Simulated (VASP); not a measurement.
# PbI2 (P-3m1) in VASP: electric field gradients with PBE

Aim: the electric field gradients of PbI2 with PBE.

Program: VASP 6.6.1. These are calculated values, not measurements. Logs are shortened: lines on timing, memory, paths and dates and some standing lists are left out, and cuts for length are marked.

### 1 The cell of the first run

The structure is trigonal, space group P-3m1 (No. 164). Conventional cell: a = 4.555 Å, b = 4.555 Å, c = 6.977 Å, α = 90.00°, β = 90.00°, γ = 120.00°. Pb (site symmetry -3m) has 6 I at 3.24 Å within 4.3 Å. I (site symmetry 3m) has 3 Pb at 3.24 Å and 3 I at 4.14 Å within 4.3 Å.

### 2 Electric field gradients, PBE

Input file INCAR:

```
PREC     = Accurate       # precision mode
ENCUT    = 520            # plane-wave cutoff, eV
EDIFF    = 1E-8           # SCF threshold, eV
ISMEAR   = 0              # smearing method
SIGMA    = 0.01           # smearing width, eV
LREAL    = F              # projectors in reciprocal space
LASPH    = T              # aspherical terms in the spheres
NELM     = 80             # most SCF steps
ALGO     = Normal         # electronic algorithm
ISIF     = 2              # what is computed and relaxed
LWAVE    = F              # write WAVECAR
LCHARG   = F              # write CHGCAR
GGA      = PE             # functional
LEFG     = T            
NBANDS   = 21             # bands
```

Input file KPOINTS:

```
Automatic mesh
0
Gamma
  9 9 5
```

Input file POSCAR:

```
PbI2
1.0
    4.5550000000      0.0000000000      0.0000000000
   -2.2775000000      3.9447457142      0.0000000000
    0.0000000000      0.0000000000      6.9770000000
Pb I
1 2
Direct
    0.0000000000      0.0000000000      0.0000000000
    0.6666666667      0.3333333333      0.7289601629
    0.3333333333      0.6666666667      0.2710398371
```

Potentials or basis: VASP PAW PBE potentials, release 64 (Pb_d, I).

Run with:

```bash
> cat potpaw_PBE.64/Pb_d/POTCAR potpaw_PBE.64/I/POTCAR > POTCAR
> mpirun -np 1 vasp_std > vasp.out
```

OUTCAR:

```text
PREC = Accurate
   ENCUT = 520
   EDIFF = 1E-8
   ISMEAR = 0
   LREAL = F
   LASPH = T
   NELM = 80
   ISIF = 2
   GGA = PE

 ion  position               nearest neighbor table
   1  0.000  0.000  0.000-   2 3.24   3 3.24   3 3.24   2 3.24   2 3.24   3 3.24
   2  0.667  0.333  0.729-   1 3.24   1 3.24   1 3.24
   3  0.333  0.667  0.271-   1 3.24   1 3.24   1 3.24

  LATTYP: Found a hexagonal cell.
 ALAT       =     4.5550000000
 C/A-ratio  =     1.5317233809

  Lattice vectors:

 A1 = (   4.5550000000,   0.0000000000,   0.0000000000)
 A2 = (  -2.2775000000,   3.9447457142,   0.0000000000)
 A3 = (   0.0000000000,   0.0000000000,   6.9770000000)

Analysis of symmetry for initial positions (statically):
=====================================================================
 Subroutine PRICEL returns:
 Original cell was already a primitive cell.

 Routine SETGRP: Setting up the symmetry group for a
 hexagonal supercell.

 Subroutine GETGRP returns: Found 12 space group operations
 (whereof 12 operations were pure point group operations)
 out of a pool of 24 trial point group operations.

The static configuration has the point symmetry D_3d.

Analysis of symmetry for dynamics (positions and initial velocities):
=====================================================================
 Subroutine PRICEL returns:
 Original cell was already a primitive cell.

 Routine SETGRP: Setting up the symmetry group for a
 hexagonal supercell.

 Subroutine GETGRP returns: Found 12 space group operations
 (whereof 12 operations were pure point group operations)
 out of a pool of 24 trial point group operations.

The dynamic configuration has the point symmetry D_3d.

 Subroutine INISYM returns: Found 12 space group operations
 (whereof 12 operations are pure point group operations),
 and found     1 'primitive' translations

----------------------------------------------------------------------------------------

                                     Primitive cell

  volume of cell :     125.3649

  direct lattice vectors                    reciprocal lattice vectors
     4.555000000  0.000000000  0.000000000     0.219538968  0.126750882  0.000000000
    -2.277500000  3.944745714  0.000000000     0.000000000  0.253501765  0.000000000
     0.000000000  0.000000000  6.977000000     0.000000000  0.000000000  0.143328078

  length of vectors
     4.555000000  4.555000000  6.977000000     0.253501765  0.253501765  0.143328078

  position of ions in fractional coordinates (direct lattice)
     0.000000000  0.000000000  0.000000000
     0.666666667  0.333333333  0.728960163
     0.333333333  0.666666667  0.271039837

  ion indices of the primitive-cell ions
   primitive index   ion index
                 1           1
                 2           2
                 3           3

----------------------------------------------------------------------------------------

 KPOINTS: Automatic mesh

Automatic generation of k-mesh.
 Grid dimensions read from file:
 generate k-points for:    9    9    5

 Generating k-lattice:

  Cartesian coordinates                     Fractional coordinates (reciprocal lattice)
     0.024393219  0.014083431  0.000000000     0.111111111  0.000000000  0.000000000
     0.000000000  0.028166863  0.000000000     0.000000000  0.111111111  0.000000000
     0.000000000  0.000000000  0.028665616     0.000000000  0.000000000  0.200000000

  Length of vectors
     0.028166863  0.028166863  0.028665616

  Shift w.r.t. Gamma in fractional coordinates (k-lattice)
     0.000000000  0.000000000  0.000000000

 Subroutine IBZKPT returns following result:
 ===========================================

 Found     50 irreducible k-points:

 Following reciprocal coordinates:
            Coordinates               Weight
  0.000000  0.000000  0.000000      1.000000
  0.111111 -0.000000  0.000000      6.000000
  0.222222 -0.000000  0.000000      6.000000
  0.333333 -0.000000  0.000000      6.000000
  0.444444 -0.000000  0.000000      6.000000
  0.111111  0.111111  0.000000      6.000000
[... 16 lines left out ...]
  0.222222  0.111111  0.200000     12.000000
 -0.111111  0.333333  0.200000     12.000000
 [... further k-points ...]
   k-points           NKPTS =     50   k-points in BZ     NKDIM =     50   number of bands    NBANDS=     21
   number of dos      NEDOS =    301   number of ions     NIONS =      3
   total plane-waves  NPLWV =  69984
   dimension x,y,z NGX =    36 NGY =   36 NGZ =   54
   dimension x,y,z NGXF=    72 NGYF=   72 NGZF=  108
   ions per type =               1   2
   NGX,Y,Z   is equivalent  to a cutoff of  13.14, 13.14, 12.87 a.u.
   NGXF,Y,Z  is equivalent  to a cutoff of  26.28, 26.28, 25.73 a.u.
 SYSTEM =  unknown system
   PREC   = accura    normal or accurate (medium, high low for compatibility)
   ISTART =      0    job   : 0-new  1-cont  2-samecut
   ICHARG =      2    charge: 1-file 2-atom 10-const
   ISPIN  =      1    spin polarized calculation?
   LNONCOLLINEAR =      F non collinear calculations
   LSORBIT =      F    spin-orbit coupling
   LASPH  =      T    aspherical Exc in radial PAW
   ENCUT  =  520.0 eV  38.22 Ry    6.18 a.u.   8.47  8.47 12.97*2*pi/ulx,y,z
   NELM   =     80;   NELMIN=  2; NELMDL= -5     # of ELM steps
   EDIFF  = 0.1E-07   stopping-criterion for ELM
   LREAL  =      F    real-space projection
   EDIFFG = 0.1E-06   stopping-criterion for IOM
   NSW    =      0    number of steps for IOM
   IBRION =     -1    ionic relax: 0-MD 1-quasi-New 2-CG
   NFREE  =      0    steps in history (QN), initial steepest desc. (CG)
   ISIF   =      2    stress and relaxation
   ISYM   =      2    0-nonsym 1-usesym 2-fastsym
   POTIM  = 0.5000    time-step for ionic-motion
   TEBEG  =    0.0;   TEEND  =   0.0 temperature during run
   PSTRESS=    0.0 pullay stress
   NELECT =      28.0000    total number of electrons
   NUPDOWN=      -1.0000    fix difference up-down
   EMIN   =  10.00;   EMAX   =-10.00  energy-range for DOS
   EFERMI =   0.00;   METHOD = LEGACY
   ISMEAR =     0;   SIGMA  =   0.01  broadening in eV -4-tet -1-fermi 0-gaus
   EFERMI_NEDOS =   21; number of points for ismear=-14 and -15
   IALGO  =     38    algorithm
   IMIX   =      4    mixing-type and parameters
     AMIX     =   0.40;   BMIX     =  1.00
     AMIX_MAG =   1.60;   BMIX_MAG =  1.00
  volume/ion in A,a.u.               =      41.79       282.00
  Fermi-wavevector in a.u.,A,eV,Ry     =   0.993273  1.877015 13.423400  0.986592
  Thomas-Fermi vector in A             =   2.125144
   LORBIT       =      0    0 simple, 1 ext, 2 COOP (PROOUT), +10 PAW based schemes
   GGA     = PE    functional components
   LHFCALC =     F    Hartree Fock is set to
   AEXX    =    0.0000 exact exchange contribution
   IVDW    =     0    specifies the selected vdW correction
   LEPSILON=     F    determine dielectric tensor
   LRPA    =     F    only Hartree local field effects (RPA)
 non-spin polarized calculation
 Gauss-broadening in eV      SIGMA  =   0.01
  energy-cutoff  :      520.00
  volume of cell :      125.36
 maximum number of plane-waves:      3434
 NGX is ok and might be reduce to    36
   NGX = 17   NGY = 17   NGZ = 25

 number of electron      28.0000000 magnetization

 Free energy of the ion-electron system (eV)
  ---------------------------------------------------
  ext. energy  EPLUGINS =         0.00000000
  ---------------------------------------------------
  free energy    TOTEN  =        -8.55812689 eV

  energy without entropy =       -8.55812689  energy(sigma->0) =       -8.55812689

 E-fermi :   2.7706     XC(G=0):  -8.1482

 val. band max:        2.6897177145   @ k =   0.0000   0.0000   0.4000
 cond. band min:       4.9535903495   @ k =   0.0000   0.0000   0.4000
 fundamental gap:      2.2638726350
 Fermi energy:         2.7706339921

 k-point     1 :       0.0000    0.0000    0.0000
  band No.  band energies     occupation
      1     -13.4650      2.00000
      2     -13.4650      2.00000
      3     -13.4507      2.00000
      4     -13.4445      2.00000
      5     -13.4445      2.00000
      6      -9.4890      2.00000
[... 13 lines left out ...]
     20      10.4505      0.00000
     21      10.6254      0.00000

 k-point     2 :       0.1111   -0.0000    0.0000
  band No.  band energies     occupation
      1     -13.4688      2.00000
      2     -13.4632      2.00000
      3     -13.4494      2.00000
      4     -13.4458      2.00000
      5     -13.4442      2.00000
      6      -9.4337      2.00000
[... 13 lines left out ...]
     20       9.9424      0.00000
     21      10.6474      0.00000

 k-point     3 :       0.2222   -0.0000    0.0000
  band No.  band energies     occupation
      1     -13.4795      2.00000
      2     -13.4596      2.00000
      3     -13.4495      2.00000
      4     -13.4443      2.00000
      5     -13.4424      2.00000
      6      -9.2802      2.00000
[... 13 lines left out ...]
     20      10.4657      0.00000
     21      10.8349      0.00000

 k-point     4 :       0.3333   -0.0000    0.0000
  band No.  band energies     occupation
      1     -13.4924      2.00000
      2     -13.4575      2.00000
      3     -13.4519      2.00000
      4     -13.4395      2.00000
      5     -13.4382      2.00000
      6      -9.0698      2.00000
[... 13 lines left out ...]
     20      11.0451      0.00000
     21      11.5018      0.00000

 k-point     5 :       0.4444   -0.0000    0.0000
  band No.  band energies     occupation
      1     -13.5009      2.00000
      2     -13.4571      2.00000
      3     -13.4535      2.00000
      4     -13.4363      2.00000
      5     -13.4346      2.00000
      6      -8.8850      2.00000
[... 13 lines left out ...]
     20      11.6608      0.00000
     21      12.3579      0.00000
[... 382 lines left out ...]
     20      11.1136      0.00000
     21      11.5615      0.00000

 k-point    22 :       0.1111    0.1111    0.2000
  band No.  band energies     occupation
      1     -13.4753      2.00000
      2     -13.4615      2.00000
      3     -13.4474      2.00000
      4     -13.4472      2.00000
      5     -13.4426      2.00000
      6      -9.2842      2.00000
[... 13 lines left out ...]
     20      10.1906      0.00000
     21      10.4411      0.00000

 k-point    23 :       0.2222    0.1111    0.2000
  band No.  band energies     occupation
      1     -13.4857      2.00000
      2     -13.4605      2.00000
      3     -13.4495      2.00000
      4     -13.4440      2.00000
      5     -13.4385      2.00000
      6      -9.1068      2.00000
[... 13 lines left out ...]
     20      10.7391      0.00000
     21      11.3374      0.00000

 k-point    24 :      -0.1111    0.3333    0.2000
  band No.  band energies     occupation
      1     -13.4858      2.00000
      2     -13.4605      2.00000
      3     -13.4496      2.00000
      4     -13.4440      2.00000
      5     -13.4385      2.00000
      6      -9.1078      2.00000
[... 13 lines left out ...]
     20      10.4537      0.00000
     21      10.6560      0.00000

 [... further k-points ...]
[... 5 lines left out ...]
  --------------------------------------------------------------------------------------
  -------------------------------------------------------------------------------------
  Total        1.0192010      1.0192010      0.9868923      0.0000000      0.0000000      0.0000000
  in kB       13.0254977     13.0254977     12.6125881      0.0000000      0.0000000      0.0000000
  external PRESSURE =      12.8878612 kB  Pullay stress =       0.0000000 kB

 VOLUME and BASIS-vectors are now :
 -----------------------------------------------------------------------------
  energy-cutoff  :      520.00
  volume of cell :      125.36
      direct lattice vectors                 reciprocal lattice vectors
     4.555000000  0.000000000  0.000000000     0.219538968  0.126750882  0.000000000
    -2.277500000  3.944745714  0.000000000     0.000000000  0.253501765  0.000000000
     0.000000000  0.000000000  6.977000000     0.000000000  0.000000000  0.143328078

 POSITION                                       TOTAL-FORCE (eV/Angst)
 -----------------------------------------------------------------------------------
      0.00000      0.00000      0.00000         0.000000      0.000000      0.000000
      2.27750      1.31492      5.08596        -0.000000     -0.000000      0.006685
     -0.00000      2.62983      1.89104         0.000000      0.000000     -0.006685
 -----------------------------------------------------------------------------------
    total drift:                                0.000000      0.000000      0.000000

  FREE ENERGIE OF THE ION-ELECTRON SYSTEM (eV)
  ---------------------------------------------------
  free  energy   TOTEN  =        -8.5581268949 eV

  energy  without entropy=       -8.5581268949  energy(sigma->0) =       -8.55812689

 Electric field gradients (V/A^2)
---------------------------------------------------------------------
 ion       V_xx      V_yy      V_zz      V_xy      V_xz      V_yz
---------------------------------------------------------------------
   1      -6.123    -6.124    12.247    -0.001     0.000    -0.000
   2     -10.116   -10.116    20.232     0.000     0.000    -0.000
   3     -10.116   -10.116    20.232     0.000     0.000    -0.000
---------------------------------------------------------------------

 Electric field gradients after diagonalization (V/A^2)
 (convention: |V_zz| > |V_xx| > |V_yy|)
----------------------------------------------------------------------
 ion       V_xx      V_yy      V_zz     asymmetry (V_yy - V_xx)/ V_zz
----------------------------------------------------------------------
   1      -6.125    -6.122    12.247       0.000
   2     -10.116   -10.116    20.232       0.000
   3     -10.116   -10.116    20.232       0.000
----------------------------------------------------------------------

           NMR quadrupolar parameters

 Cq : quadrupolar parameter    Cq=e*Q*V_zz/h
 eta: asymmetry parameters     (V_yy - V_xx)/ V_zz
 Q  : nuclear electric quadrupole moment in mb (millibarn)
----------------------------------------------------------------------
 ion       Cq(MHz)       eta       Q (mb)
----------------------------------------------------------------------
   1       0.030       0.000       1.000
   2       0.049       0.000       1.000
   3       0.049       0.000       1.000
----------------------------------------------------------------------
```

Run time: 1.7 min. Hardware: 1 thread of Intel Xeon Platinum 8375C at 2.90GHz (Ice Lake), shared host; peak memory 0.31 GiB.

Results:

* Free energy: -8.5581 eV
* Pressure: 1.3 GPa
* Largest force: 0.007 eV/Å
* Band gap on the k mesh: 2.26 eV, direct

Forces on the atoms (eV/Å):
```
Pb   0.000  0.000  0.000
I    0.000  0.000  0.007
I    0.000  0.000 -0.007
```

Electric field gradients, principal values (V/Å²):
```tsv
atom	least	middle	greatest (by size)
1 Pb	-6.122	-6.125	12.247
2 I	-10.116	-10.116	20.232
3 I	-10.116	-10.116	20.232
```

Caveat: without QUAD_EFG the Cq values of the log hold for a quadrupole moment of 1 mb, not for the nuclei; spin-orbit coupling is left out, which moves the levels of the heavy elements; this functional lacks dispersion, which binds the layers, so the pressure and a relaxed spacing across them are unreliable. A k mesh can miss the band edges.
